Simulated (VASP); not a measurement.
# Ta2O5 (C2) in VASP: notebook, part 2 of 2

VASP 6.6.1.

## 3. Single point, r2SCAN (strain +0.030 along x and y, +0.030 along z)

File POSCAR:

```
Ta2O5
1.0
    3.1044834020     -2.6415892075      0.0082964074
    3.1044834020      2.6415892075      0.0082964074
   -2.8228320341      0.0000000000      5.2271672007
Ta O
2 5
Direct
    0.2283136835      0.1530344410      0.2937755656
    0.8469655590      0.7716863165      0.7062244344
    0.6330858335      0.2167974832      0.6478207565
    0.2364297572      0.1138242488      0.9596519125
    0.2768258988      0.7231741012      0.5000000000
    0.8861757512      0.7635702428      0.0403480875
    0.7832025168      0.3669141665      0.3521792435
```

File INCAR.step1:

```
PREC = Accurate ; ENCUT = 520
ISMEAR = 0 ; SIGMA = 0.05
LREAL = False ; LASPH = True
NELM = 60 ; NBANDS = 35
GGA = PE ; ALGO = Normal
EDIFF = 1E-4 ; LWAVE = True
LCHARG = False
```

File INCAR.step2:

```
PREC = Accurate ; ENCUT = 520
EDIFF = 1E-6 ; ISMEAR = 0
SIGMA = 0.05 ; LREAL = False
LASPH = True ; NELM = 60
ALGO = Normal ; ISIF = 2
LWAVE = False ; LCHARG = False
METAGGA = R2SCAN ; LMIXTAU = True
NBANDS = 35 ; ISTART = 1
```

File KPOINTS:

```
regular mesh
0
Gamma
  6 6 6
```

Potentials or basis: VASP PAW PBE potentials, release 64 (Ta_pv, O).

On the command line:

```sh
$ cat potpaw_PBE.64/Ta_pv/POTCAR potpaw_PBE.64/O/POTCAR > POTCAR
$ cp INCAR.step1 INCAR
$ mpirun -np 1 vasp_std > vasp.out
$ cp INCAR.step2 INCAR
$ mpirun -np 1 vasp_std > vasp.out
```

OUTCAR:

```text
PREC = Accurate
   ENCUT = 520
   EDIFF = 1E-6
   ISMEAR = 0
   LREAL = False
   LASPH = True
   NELM = 60
   ISIF = 2
   METAGGA = R2SCAN
   ISTART = 1

 ion  position               nearest neighbor table
   1  0.228  0.153  0.294-   4 1.95   7 1.98   6 2.05   3 2.11   5 2.21   7 2.42   5 2.42   2 3.16
                             2 3.44   2 3.44   2 3.44
   2  0.847  0.772  0.706-   6 1.95   3 1.98   4 2.05   7 2.11   5 2.21   3 2.42   5 2.42   1 3.16
                             1 3.44   1 3.44   1 3.44
   3  0.633  0.217  0.648-   2 1.98   1 2.11   2 2.42
   4  0.236  0.114  0.960-   1 1.95   2 2.05
   5  0.277  0.723  0.500-   2 2.21   1 2.21   2 2.42   1 2.42
   6  0.886  0.764  0.040-   2 1.95   1 2.05
   7  0.783  0.367  0.352-   1 1.98   2 2.11   1 2.42

  LATTYP: Found a base centered monoclinic cell.
 ALAT       =     6.2089889752
 B/A-ratio  =     0.8508918982
 C/A-ratio  =     0.9567867228
 COS(beta)  =    -0.4728168814

  Lattice vectors:

 A1 = (   3.1044834020,  -2.6415892075,   0.0082964074)
 A2 = (   3.1044834020,   2.6415892075,   0.0082964074)
 A3 = (  -2.8228320341,   0.0000000000,   5.2271672007)

Analysis of symmetry for initial positions (statically):
=====================================================================
 Subroutine PRICEL returns:
 Original cell was already a primitive cell.

 Routine SETGRP: Setting up the symmetry group for a
 base centered monoclinic supercell.

 Subroutine GETGRP returns: Found  2 space group operations
 (whereof  2 operations were pure point group operations)
 out of a pool of  4 trial point group operations.

The static configuration has the point symmetry C_2 .

Analysis of symmetry for dynamics (positions and initial velocities):
=====================================================================
 Subroutine PRICEL returns:
 Original cell was already a primitive cell.

 Routine SETGRP: Setting up the symmetry group for a
 base centered monoclinic supercell.

 Subroutine GETGRP returns: Found  2 space group operations
 (whereof  2 operations were pure point group operations)
 out of a pool of  4 trial point group operations.

The dynamic configuration has the point symmetry C_2 .

 Subroutine INISYM returns: Found  2 space group operations
 (whereof  2 operations are pure point group operations),
 and found     1 'primitive' translations

----------------------------------------------------------------------------------------

                                     Primitive cell

  volume of cell :      85.8573

  direct lattice vectors                    reciprocal lattice vectors
     3.104483402 -2.641589208  0.008296407     0.160825293 -0.189279998  0.086850635
     3.104483402  2.641589208  0.008296407     0.160825293  0.189279998  0.086850635
    -2.822832034  0.000000000  5.227167201    -0.000510514  0.000000000  0.191032516

  length of vectors
     4.076258035  4.076258035  5.940678214     0.263124923  0.263124923  0.191033198

  position of ions in fractional coordinates (direct lattice)
     0.228313683  0.153034441  0.293775566
     0.846965559  0.771686317  0.706224434
     0.633085833  0.216797483  0.647820757
[... 35 lines left out ...]

 Subroutine IBZKPT returns following result:
 ===========================================

 Found     68 irreducible k-points:

 Following reciprocal coordinates:
            Coordinates               Weight
  0.000000  0.000000  0.000000      1.000000
  0.166667  0.000000 -0.000000      4.000000
  0.333333  0.000000 -0.000000      4.000000
  0.500000 -0.000000 -0.000000      2.000000
  0.166667  0.166667 -0.000000      2.000000
  0.333333  0.166667 -0.000000      4.000000
[... 16 lines left out ...]
 -0.333333  0.166667  0.166667      4.000000
 -0.166667  0.166667  0.166667      4.000000
 [... further k-points ...]
   k-points           NKPTS =     68   k-points in BZ     NKDIM =     68   number of bands    NBANDS=     35
   number of dos      NEDOS =    301   number of ions     NIONS =      7
   total plane-waves  NPLWV =  43200
   dimension x,y,z NGX =    30 NGY =   30 NGZ =   48
   dimension x,y,z NGXF=    60 NGYF=   60 NGZF=   96
   ions per type =               2   5
   NGX,Y,Z   is equivalent  to a cutoff of  12.24, 12.24, 13.43 a.u.
   NGXF,Y,Z  is equivalent  to a cutoff of  24.47, 24.47, 26.86 a.u.
 SYSTEM =  unknown system
   PREC   = accura    normal or accurate (medium, high low for compatibility)
   ISTART =      1    job   : 0-new  1-cont  2-samecut
   ICHARG =      0    charge: 1-file 2-atom 10-const
   ISPIN  =      1    spin polarized calculation?
   LNONCOLLINEAR =      F non collinear calculations
   LSORBIT =      F    spin-orbit coupling
   LASPH  =      T    aspherical Exc in radial PAW
   ENCUT  =  520.0 eV  38.22 Ry    6.18 a.u.   7.58  7.58 11.05*2*pi/ulx,y,z
   NELM   =     60;   NELMIN=  2; NELMDL=  0     # of ELM steps
   EDIFF  = 0.1E-05   stopping-criterion for ELM
   LREAL  =      F    real-space projection
   EDIFFG = 0.1E-04   stopping-criterion for IOM
   NSW    =      0    number of steps for IOM
   IBRION =     -1    ionic relax: 0-MD 1-quasi-New 2-CG
   NFREE  =      0    steps in history (QN), initial steepest desc. (CG)
   ISIF   =      2    stress and relaxation
   ISYM   =      2    0-nonsym 1-usesym 2-fastsym
   POTIM  = 0.5000    time-step for ionic-motion
   TEBEG  =    0.0;   TEEND  =   0.0 temperature during run
   PSTRESS=    0.0 pullay stress
   NELECT =      52.0000    total number of electrons
   NUPDOWN=      -1.0000    fix difference up-down
   EMIN   =  10.00;   EMAX   =-10.00  energy-range for DOS
   EFERMI =   0.00;   METHOD = LEGACY
   ISMEAR =     0;   SIGMA  =   0.05  broadening in eV -4-tet -1-fermi 0-gaus
   EFERMI_NEDOS =   21; number of points for ismear=-14 and -15
   IALGO  =     38    algorithm
   IMIX   =      4    mixing-type and parameters
     AMIX     =   0.40;   BMIX     =  1.00
     AMIX_MAG =   1.60;   BMIX_MAG =  1.00
  volume/ion in A,a.u.               =      12.27        82.77
  Fermi-wavevector in a.u.,A,eV,Ry     =   1.385108  2.617474 26.103090  1.918523
  Thomas-Fermi vector in A             =   2.509549
   LORBIT       =      0    0 simple, 1 ext, 2 COOP (PROOUT), +10 PAW based schemes
   METAGGA = R2SCAN    functional components
   LHFCALC =     F    Hartree Fock is set to
   AEXX    =    0.0000 exact exchange contribution
   IVDW    =     0    specifies the selected vdW correction
   LEPSILON=     F    determine dielectric tensor
   LRPA    =     F    only Hartree local field effects (RPA)
 non-spin polarized calculation
 Gauss-broadening in eV      SIGMA  =   0.05
  energy-cutoff  :      520.00
  volume of cell :       85.86
 maximum number of plane-waves:      2332
   NGX = 15   NGY = 15   NGZ = 23

 number of electron      52.0000010 magnetization

 Free energy of the ion-electron system (eV)
  ---------------------------------------------------
  ext. energy  EPLUGINS =         0.00000000
  ---------------------------------------------------
  free energy    TOTEN  =      -145.30316898 eV

  energy without entropy =     -145.30316898  energy(sigma->0) =     -145.30316898

 E-fermi :   2.3139     XC(G=0): -11.6097

 val. band max:        2.0234536505   @ k =   0.0000   0.0000   0.0000
 cond. band min:       4.7084874337   @ k =   0.5000  -0.0000  -0.0000
 fundamental gap:      2.6850337832
 Fermi energy:         2.3138567453

 k-point     1 :       0.0000    0.0000    0.0000
  band No.  band energies     occupation
      1     -34.2083      2.00000
      2     -34.1718      2.00000
      3     -34.0649      2.00000
      4     -34.0157      2.00000
      5     -33.9725      2.00000
      6     -33.8086      2.00000
[... 901 lines left out ...]
     34       8.6396      0.00000
     35       9.0290      0.00000

 [... further k-points ...]
[... 5 lines left out ...]
  --------------------------------------------------------------------------------------
  -------------------------------------------------------------------------------------
  Total       -9.4316881     -8.2131086    -12.4465172      0.0000000      0.0000000     -1.0355987
  in kB     -176.0040618   -153.2642351   -232.2635738      0.0000000      0.0000000    -19.3252343
  external PRESSURE =    -187.1772902 kB  Pullay stress =       0.0000000 kB

 VOLUME and BASIS-vectors are now :
 -----------------------------------------------------------------------------
  energy-cutoff  :      520.00
  volume of cell :       85.86
      direct lattice vectors                 reciprocal lattice vectors
     3.104483402 -2.641589208  0.008296407     0.160825293 -0.189279998  0.086850635
     3.104483402  2.641589208  0.008296407     0.160825293  0.189279998  0.086850635
    -2.822832034  0.000000000  5.227167201    -0.000510514  0.000000000  0.191032516

 POSITION                                       TOTAL-FORCE (eV/Angst)
 -----------------------------------------------------------------------------------
      0.35461     -0.19886      1.53878        -0.153378      0.790368     -0.519583
      3.03152     -0.19886      3.70498         0.153378      0.790368      0.519583
      0.80976     -1.09966      3.39332        -0.448831     -0.625769     -0.614610
     -1.62158     -0.32387      5.01917        -1.321900      0.109035      0.562959
      1.69307      1.17907      2.62188        -0.000000     -0.547269     -0.000000
      5.00771     -0.32387      0.22459         1.321900      0.109035     -0.562959
      2.57638     -1.09966      1.85044         0.448831     -0.625769      0.614610
 -----------------------------------------------------------------------------------
    total drift:                               -0.000000      0.000644      0.000000

  FREE ENERGIE OF THE ION-ELECTRON SYSTEM (eV)
  ---------------------------------------------------
  free  energy   TOTEN  =      -145.3031689822 eV

  energy  without entropy=     -145.3031689822  energy(sigma->0) =     -145.30316898
```

Wall time 7.2 min (1 thread of Intel Xeon 6975P-C (Granite Rapids), shared host); peak memory 0.31 GiB.

What came out:

- Free energy: -145.3032 eV
- Pressure: -18.7 GPa
- Largest force: 1.441 eV/Å
- Band gap on the k mesh: 2.69 eV (least direct gap 3.05 eV)

Forces in eV/Å, atoms in the order of the input:
```
Ta  -0.153  0.790 -0.520
Ta   0.153  0.790  0.520
O   -0.449 -0.626 -0.615
O   -1.322  0.109  0.563
O    0.000 -0.547  0.000
O    1.322  0.109 -0.563
O    0.449 -0.626  0.615
```

Stress tensor (GPa, compression positive):
```
-17.60   0.00  -1.93
  0.00 -15.33   0.00
 -1.93   0.00 -23.23
```

Caveat: the cell differs from its parent crystal (strain +0.030 along x and y, +0.030 along z); the stress differs along the axes, from -23 to -15 GPa; the PAW data sets were made with another functional, which shifts forces and pressure a little; spin-orbit coupling is left out, which moves the levels of the heavy elements.
